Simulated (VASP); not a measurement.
## Cl on the Cs site in Cs2LiYCl6

Wanted: what Cl on the Cs site costs in Cs2LiYCl6 and how the lattice relaxes round it. The start is a cell from a database of measured crystal structures.

Main program and level: VASP 6.6.1; LDA; plane waves and PAW (Cs_sv, Y_sv, Cl, Li), in the first sound run; inputs show where later runs differ.

Report form: the programs' logs are mostly left out.

### Step 1. The host crystal

Symmetry: Fm-3m, No. 225, cubic system. Conventional cell: a = 10.486 Å, b = 10.486 Å, c = 10.486 Å, α = 90.00°, β = 90.00°, γ = 90.00°. Nearest to Cs lie 12 Cl at 3.71 Å. Nearest to Y lie 6 Cl at 2.63 Å. Nearest to Cl lie 1 Li at 2.62 Å and 1 Y at 2.63 Å and 4 Cs at 3.71 Å. Nearest to Li lie 6 Cl at 2.62 Å. Farther neighbours and most contacts between anions are not listed.

As a file:

```xyz
10
Lattice="0.0000 5.2428 5.2428 5.2428 0.0000 5.2428 5.2428 5.2428 0.0000" Properties=species:S:1:pos:R:3 pbc="T T T"
Cs    7.8643    7.8643    7.8643
Cs    2.6214    2.6214    2.6214
Y     0.0000    0.0000    0.0000
Cl    5.2428    5.2428    7.8595
Cl    5.2428    5.2428    2.6262
Cl    5.2428    7.8595    5.2428
Cl    7.8595    5.2428    5.2428
Cl    5.2428    2.6262    5.2428
Cl    2.6262    5.2428    5.2428
Li    5.2428    5.2428    5.2428
```

### Step 2. The host at zero pressure

First cell and atoms are relaxed at a raised cutoff, so that later runs start from this functional's own cell.

Input file INCAR:

```
SYSTEM = Cs2LiYCl6
PREC = Normal
ENCUT = 350
EDIFF = 1E-05
NELM = 120
ISMEAR = 0
SIGMA = 0.05
LREAL = Auto
ALGO = Fast
GGA = CA
NBANDS = 46
LORBIT = 11
LWAVE = .FALSE.
LCHARG = .FALSE.
IBRION = 2
NSW = 40
ISIF = 3
EDIFFG = -0.03
POTIM = 0.4
```

Input file POSCAR:

```
Cs2LiYCl6
1.0
    0.0000000000      5.2428500000      5.2428500000
    5.2428500000      0.0000000000      5.2428500000
    5.2428500000      5.2428500000      0.0000000000
Cs Y Cl Li
2 1 6 1
Direct
    0.7500000000      0.7500000000      0.7500000000
    0.2500000000      0.2500000000      0.2500000000
    0.0000000000      0.0000000000      0.0000000000
    0.7495400000      0.7495400000      0.2504600000
    0.2504600000      0.2504600000      0.7495400000
    0.7495400000      0.2504600000      0.7495400000
    0.2504600000      0.7495400000      0.7495400000
    0.2504600000      0.7495400000      0.2504600000
    0.7495400000      0.2504600000      0.2504600000
    0.5000000000      0.5000000000      0.5000000000
```

Input file KPOINTS:

```
Automatic mesh
0
Gamma
3 3 3
0 0 0
```

The projector-augmented-wave data sets are Cs_sv, Y_sv, Cl and Li (LDA family, release 64).

The run is started by

```
> export OMP_NUM_THREADS=5
> mpirun -np 1 vasp_std
```

Run time: 2 min. Hardware: 1 × NVIDIA H100 80GB HBM3, 81559 MiB with 1 MPI rank of AMD EPYC 7R13 (Zen 3), card shared with another run, shared host; peak memory 1.7 GiB.

The gap is read on the k-mesh alone, so it is an upper bound where the band edges lie off the mesh. After so large a change of volume the plane waves of the start cell no longer fit, so the final stress carries a basis-set error. The run keeps the 48 symmetry operations of its start, so it cannot find a distortion of lower symmetry.

Relaxation path:

```
step  energy less that of the first step (eV)  largest force (eV/Å)  pressure (GPa)  volume (Å³)
   1                                   0.0000                0.0903           -2.39       288.23
   2                                  -0.1450                0.2195           -0.85       274.11
   3                                  -0.1596                0.3573           -0.14       268.69
   4                                  -0.1876                0.2514           -0.12       266.18
   5                                  -0.2136                0.0223            0.07       260.02
```

```
conventional cell, symmetrised  before   after  change
                         a (Å)  10.486  10.132  -3.4 %
                         b (Å)  10.486  10.132  -3.4 %
                         c (Å)  10.486  10.132  -3.4 %
              volume (Å³/atom)   28.82   26.00  -9.8 %
```

The atoms that moved most (Å, as changes of fractional coordinates times the final cell):

```
atom      dx      dy      dz  length
 Cl4   0.000   0.000  -0.045   0.045
 Cl7  -0.045   0.000   0.000   0.045
 Cl6   0.000  -0.045   0.000   0.045
 Cl5   0.000   0.000   0.045   0.045
 Cl8   0.000   0.045   0.000   0.045
 Cl9   0.045   0.000   0.000   0.045
```

Final coordinates:

```cif
data_structure
_symmetry_space_group_name_H-M 'P 1'
_symmetry_Int_Tables_number 1
_cell_length_a 7.1643
_cell_length_b 7.1643
_cell_length_c 7.1643
_cell_angle_alpha 60.000
_cell_angle_beta 60.000
_cell_angle_gamma 60.000
_cell_volume 260.02
loop_
_atom_site_label
_atom_site_type_symbol
_atom_site_fract_x
_atom_site_fract_y
_atom_site_fract_z
_atom_site_occupancy
Cs1 Cs 0.75000 0.75000 0.75000 1
Cs2 Cs 0.25000 0.25000 0.25000 1
Y3 Y 0.00000 0.00000 0.00000 1
Cl4 Cl 0.74510 0.74510 0.25490 1
Cl5 Cl 0.25490 0.25490 0.74510 1
Cl6 Cl 0.74510 0.25490 0.74510 1
Cl7 Cl 0.25490 0.74510 0.74510 1
Cl8 Cl 0.25490 0.74510 0.25490 1
Cl9 Cl 0.74510 0.25490 0.25490 1
Li10 Li 0.50000 0.50000 0.50000 1
```

This step gave:

```yaml
electronic_cycles: 58
electrons: 72
free_energy_toten: -46.49 eV
fermi_energy: 0.5465 eV
metallic: no
gap_on_the_k_mesh: 4.682 eV
least_direct_gap_on_the_k_mesh: 4.682 eV
```

The run ended after 5 ionic steps, 0.214 eV below its first step, once forces and stress met EDIFFG = -0.03.

### Step 3. Relax the host again, on a new basis

The volume changed by more than 5 %, so the plane waves of the start no longer fit; a second relaxation removes that error.

Edit INCAR of step 2 so:

```diff
@@ -15,3 +15,3 @@
 IBRION = 2
-NSW = 40
+NSW = 30
 ISIF = 3
```

Input file POSCAR:

```
Cs2LiYCl6
1.0
    0.0000000000      5.0658996952      5.0658996952
    5.0658996952      0.0000000000      5.0658996952
    5.0658996952      5.0658996952      0.0000000000
Cs Y Cl Li
2 1 6 1
Direct
    0.7500000000      0.7500000000      0.7500000000
    0.2500000000      0.2500000000      0.2500000000
    0.0000000000      0.0000000000      0.0000000000
    0.7450981016      0.7450981016      0.2549018984
    0.2549018984      0.2549018984      0.7450981016
    0.7450981016      0.2549018984      0.7450981016
    0.2549018984      0.7450981016      0.7450981016
    0.2549018984      0.7450981016      0.2549018984
    0.7450981016      0.2549018984      0.2549018984
    0.5000000000      0.5000000000      0.5000000000
```

KPOINTS is that of step 2.

It took 41 s on 1 × NVIDIA H100 80GB HBM3, 81559 MiB with 1 MPI rank; peak memory 1.7 GiB.

Little changed from the start: no atom moved by 0.005 Å and no cell edge by 0.1 %.

This step gave:

```
electronic cycles : 21
Fermi energy      : 0.5504 eV
```

The start already met the threshold, so nothing moved.

### Step 4. Screening in the host

Charged cells interact with their images through the host's screening, so the correction needs its dielectric constant.

Input file INCAR:

```
SYSTEM = Cs2LiYCl6
PREC = Accurate
ENCUT = 300
EDIFF = 1E-08
NELM = 120
ISMEAR = 0
SIGMA = 0.05
LREAL = .FALSE.
ALGO = Normal
GGA = CA
NBANDS = 46
LWAVE = .FALSE.
LCHARG = .FALSE.
LEPSILON = .TRUE.
```

POSCAR is that of step 3.

KPOINTS is that of step 3.

It took 3.1 min on 1 × NVIDIA H100 80GB HBM3, 81559 MiB with 1 MPI rank; peak memory 1.8 GiB.

Energies printed during the response cycles are not total energies of the cell.

A gap read on the k-mesh alone can miss the band edges.

This step gave:

- Fermi energy: 0.5456 eV
- gap on the k-mesh: 4.685 eV
- least direct gap on the k-mesh: 4.685 eV

Electronic dielectric tensor with local fields:

```
3.26 0.00 0.00
0.00 3.26 0.00
0.00 0.00 3.26
```

Born effective charge (e), principal values of the symmetric part by kind of site:

```
atom  atoms with these values    low  middle   high   mean
 Cs1                        2   1.35    1.35   1.35   1.35
  Y3                        1   3.54    3.54   3.54   3.54
 Cl4                        6  -1.99   -0.91  -0.91  -1.27
Li10                        1   1.40    1.40   1.40   1.40
```

In full for Cs1:

```
1.35 0.00 0.00
0.00 1.35 0.00
0.00 0.00 1.35
```

The electrons screen with a mean of 3.26; the ions' part was not run for this cell, so the correction is too large where they screen.

### Step 5. The perfect supercell

System of this step: Cs2LiYCl6. The cell holds 80 atoms: 16 Cs, 8 Y, 48 Cl and 8 Li. Its edges and angles: a = 14.329 Å, b = 14.329 Å, c = 14.329 Å, α = 60.0°, β = 60.0°, γ = 60.0°. It derives from Cs2LiYCl6.

The same cell, mesh and cutoff without the defect give the energy to subtract and, in a gapped host, the band edges to count from, so that most errors cancel.

Input file INCAR:

```
SYSTEM = Cs2LiYCl6
PREC = Normal
ENCUT = 300
EDIFF = 1E-05
NELM = 120
ISMEAR = 0
SIGMA = 0.05
LREAL = Auto
ALGO = Fast
GGA = CA
LORBIT = 11
LWAVE = .FALSE.
LCHARG = .FALSE.
```

Input file POSCAR:

```
Cs2LiYCl6
1.0
    0.0000000000     10.1317993904     10.1317993904
   10.1317993904      0.0000000000     10.1317993904
   10.1317993904     10.1317993904      0.0000000000
Cs Y Cl Li
16 8 48 8
Direct
    0.3750000000      0.3750000000      0.3750000000
    0.3750000000      0.3750000000      0.8750000000
    0.3750000000      0.8750000000      0.3750000000
    0.3750000000      0.8750000000      0.8750000000
    0.8750000000      0.3750000000      0.3750000000
    0.8750000000      0.3750000000      0.8750000000
    0.8750000000      0.8750000000      0.3750000000
    0.8750000000      0.8750000000      0.8750000000
    0.1250000000      0.1250000000      0.1250000000
    0.1250000000      0.1250000000      0.6250000000
    0.1250000000      0.6250000000      0.1250000000
    0.1250000000      0.6250000000      0.6250000000
    0.6250000000      0.1250000000      0.1250000000
    0.6250000000      0.1250000000      0.6250000000
    0.6250000000      0.6250000000      0.1250000000
    0.6250000000      0.6250000000      0.6250000000
    0.0000000000      0.0000000000      0.0000000000
    0.0000000000      0.0000000000      0.5000000000
    0.0000000000      0.5000000000      0.0000000000
    0.0000000000      0.5000000000      0.5000000000
    0.5000000000      0.0000000000      0.0000000000
    0.5000000000      0.0000000000      0.5000000000
    0.5000000000      0.5000000000      0.0000000000
    0.5000000000      0.5000000000      0.5000000000
    0.3725490508      0.3725490508      0.1274509492
    0.3725490508      0.3725490508      0.6274509492
    0.3725490508      0.8725490508      0.1274509492
    0.3725490508      0.8725490508      0.6274509492
    0.8725490508      0.3725490508      0.1274509492
    0.8725490508      0.3725490508      0.6274509492
    0.8725490508      0.8725490508      0.1274509492
    0.8725490508      0.8725490508      0.6274509492
    0.1274509492      0.1274509492      0.3725490508
    0.1274509492      0.1274509492      0.8725490508
    0.1274509492      0.6274509492      0.3725490508
    0.1274509492      0.6274509492      0.8725490508
    0.6274509492      0.1274509492      0.3725490508
    0.6274509492      0.1274509492      0.8725490508
    0.6274509492      0.6274509492      0.3725490508
    0.6274509492      0.6274509492      0.8725490508
    0.3725490508      0.1274509492      0.3725490508
    0.3725490508      0.1274509492      0.8725490508
    0.3725490508      0.6274509492      0.3725490508
    0.3725490508      0.6274509492      0.8725490508
    0.8725490508      0.1274509492      0.3725490508
    0.8725490508      0.1274509492      0.8725490508
    0.8725490508      0.6274509492      0.3725490508
    0.8725490508      0.6274509492      0.8725490508
    0.1274509492      0.3725490508      0.3725490508
    0.1274509492      0.3725490508      0.8725490508
    0.1274509492      0.8725490508      0.3725490508
    0.1274509492      0.8725490508      0.8725490508
    0.6274509492      0.3725490508      0.3725490508
    0.6274509492      0.3725490508      0.8725490508
    0.6274509492      0.8725490508      0.3725490508
    0.6274509492      0.8725490508      0.8725490508
    0.1274509492      0.3725490508      0.1274509492
    0.1274509492      0.3725490508      0.6274509492
    0.1274509492      0.8725490508      0.1274509492
    0.1274509492      0.8725490508      0.6274509492
    0.6274509492      0.3725490508      0.1274509492
    0.6274509492      0.3725490508      0.6274509492
    0.6274509492      0.8725490508      0.1274509492
    0.6274509492      0.8725490508      0.6274509492
    0.3725490508      0.1274509492      0.1274509492
    0.3725490508      0.1274509492      0.6274509492
    0.3725490508      0.6274509492      0.1274509492
    0.3725490508      0.6274509492      0.6274509492
    0.8725490508      0.1274509492      0.1274509492
    0.8725490508      0.1274509492      0.6274509492
    0.8725490508      0.6274509492      0.1274509492
    0.8725490508      0.6274509492      0.6274509492
    0.2500000000      0.2500000000      0.2500000000
    0.2500000000      0.2500000000      0.7500000000
    0.2500000000      0.7500000000      0.2500000000
    0.2500000000      0.7500000000      0.7500000000
    0.7500000000      0.2500000000      0.2500000000
    0.7500000000      0.2500000000      0.7500000000
    0.7500000000      0.7500000000      0.2500000000
    0.7500000000      0.7500000000      0.7500000000
```

Input file KPOINTS:

```
Automatic mesh
0
Gamma
1 1 1
0 0 0
```

The run is started by

```
> export OMP_NUM_THREADS=5
> mpirun -np 1 vasp_gam
```

The job ended after 2 min (1 × NVIDIA H100 80GB HBM3, 81559 MiB with 1 MPI rank; peak memory 2 GiB).

This step gave:

* electronic cycles: 24
* electrons: 576
* free energy (TOTEN): -371.2847 eV
* Fermi energy: 0.5531 eV
* gap on the k-mesh: 4.674 eV

No direct gap is given, since this cell folds other wave vectors onto the zone centre.

The perfect cell has a gap of 4.67 eV on this mesh, with its valence-band top at 0.230 eV, and charged states follow.

### Step 6. Relaxing the atoms

This step: LDA; plane waves and PAW (Cl) (VASP 6.6.1).

System of this step: Cl2. The cell holds 2 atoms: 2 Cl. Cell: a = 11.000 Å, b = 11.500 Å, c = 14.000 Å, α = 90.0°, β = 90.0°, γ = 90.0°. Vacuum lies along a, b and c.

The reference for Cl is the Cl2 molecule, relaxed in a box at the cutoff of the large cell.

Input file INCAR:

```
SYSTEM = Cl
PREC = Normal
ENCUT = 300
EDIFF = 1E-05
NELM = 120
ISMEAR = 0
SIGMA = 0.01
LREAL = Auto
ALGO = Fast
GGA = CA
NBANDS = 13
LORBIT = 11
LWAVE = .FALSE.
LCHARG = .FALSE.
IBRION = 2
NSW = 20
ISIF = 2
EDIFFG = -0.03
POTIM = 0.4
MAXMIX = 40
ISYM = 0
```

Input file POSCAR:

```
Cl
1.0
   11.0000000000      0.0000000000      0.0000000000
    0.0000000000     11.5000000000      0.0000000000
    0.0000000000      0.0000000000     14.0000000000
Cl
2
Direct
    0.5000000000      0.5000000000      0.4289285700
    0.5000000000      0.5000000000      0.5710714300
```

KPOINTS is that of step 5.

The projector-augmented-wave data sets are Cl (LDA family, release 64).

Wall time 11 s (1 × NVIDIA H100 80GB HBM3, 81559 MiB with 1 MPI rank); peak memory 1.7 GiB.

The steps of the relaxation:

```
step  energy less that of the first step (eV)  largest force (eV/Å)
   1                                   0.0000                0.3517
   2                                  -0.0024                0.1905
   3                                  -0.0032                0.0035
```

Final coordinates:

```
Cl
1.0
    11.00000    0.00000    0.00000
     0.00000   11.50000    0.00000
     0.00000    0.00000   14.00000
Cl
2
Direct
  0.50000 0.50000 0.42957
  0.50000 0.50000 0.57043
```

This step gave:

```
electronic cycles                                     : 31
electrons                                             : 14
free energy (TOTEN)                                   : -3.983 eV
gap between the highest filled and lowest empty level : 3.079 eV
```

The run ended after 3 ionic steps, 0.003 eV below its first step, once the forces on the free atoms met EDIFFG = -0.03.

Energy at zero smearing: -3.98333 eV.

### Step 7. Reference Cs

This step: LDA; plane waves and PAW (Cs_sv) (VASP 6.6.1).

System of this step: Cs. The structure is cubic, space group Im-3m (No. 229). The conventional cell has a = 6.050 Å, b = 6.050 Å, c = 6.050 Å, α = 90.00°, β = 90.00°, γ = 90.00°.

The reference for Cs is its crystal, relaxed at the cutoff of the large cell.

Input file INCAR:

```
SYSTEM = Cs
PREC = Normal
ENCUT = 300
EDIFF = 1E-05
NELM = 120
ISMEAR = 1
SIGMA = 0.1
LREAL = Auto
ALGO = Fast
GGA = CA
NBANDS = 10
LORBIT = 11
LWAVE = .FALSE.
LCHARG = .FALSE.
IBRION = 2
NSW = 25
ISIF = 3
EDIFFG = -0.02
POTIM = 0.4
```

Input file POSCAR:

```
Cs
1.0
   -3.0250000000      3.0250000000      3.0250000000
    3.0250000000     -3.0250000000      3.0250000000
    3.0250000000      3.0250000000     -3.0250000000
Cs
1
Direct
    0.0000000000      0.0000000000      0.0000000000
```

Input file KPOINTS:

```
Automatic mesh
0
Gamma
6 6 6
0 0 0
```

PAW data sets: Cs_sv (LDA family, release 64).

The run is started by

```
> export OMP_NUM_THREADS=5
> mpirun -np 1 vasp_std
```

Run time: 73 s. Hardware: 1 × NVIDIA H100 80GB HBM3, 81559 MiB with 1 MPI rank; peak memory 1.6 GiB.

This run has no spin polarisation. Its electron count is odd, so without a moment it is a metal by construction. The k-mesh is coarse for a metal.

Step by step:

```
step  energy less that of the first step (eV)  largest force (eV/Å)  pressure (GPa)  volume (Å³)
   1                                   0.0000                0.0000           -0.30       110.72
   2                                  -0.0045                0.0000           -0.26       108.09
   3                                  -0.0143                0.0000           -0.14       100.44
   4                                  -0.0073                0.0000            0.27        86.25
   5                                  -0.0159                0.0000           -0.02        94.95
```

```
conventional cell, symmetrised  before  after   change
                         a (Å)   6.050  5.748   -5.0 %
                         b (Å)   6.050  5.748   -5.0 %
                         c (Å)   6.050  5.748   -5.0 %
              volume (Å³/atom)  110.72  94.95  -14.2 %
```

The relaxed structure:

```xyz
1
Lattice="-2.8739 2.8739 2.8739 2.8739 -2.8739 2.8739 2.8739 2.8739 -2.8739" Properties=species:S:1:pos:R:3 pbc="T T T"
Cs    0.0000    0.0000    0.0000
```

This step gave:

```
electronic cycles       : 38
electrons               : 9
free energy (TOTEN)     : -0.9800 eV
energy at zero smearing : -0.9781 eV
Fermi energy            : 0.8108 eV
metallic                : yes
```

The run ended after 5 ionic steps, 0.016 eV below its first step, once forces and stress met EDIFFG = -0.02.

Energy at zero smearing: -0.97805 eV.

(Part 1 of 3 ends here.)

[Lines on the potential files, build, host, timing and source positions are cut from VASP's logs without a mark.]

[Logs are printed without paths, hosts, clocks, repeated set-up lines and the standing remarks that a program may print on its own settings, such as how far it seeks lower states.]

[Hosts, paths, dates, database ids (printed as entryN), source tags and the programs' standing remarks are cut or masked in the printed files.]

[Runs that stopped without an error message from VASP are left out.]

[In band tables of VASP the shares of atoms and orbitals are scaled to a sum of 1 inside the atoms' spheres.]
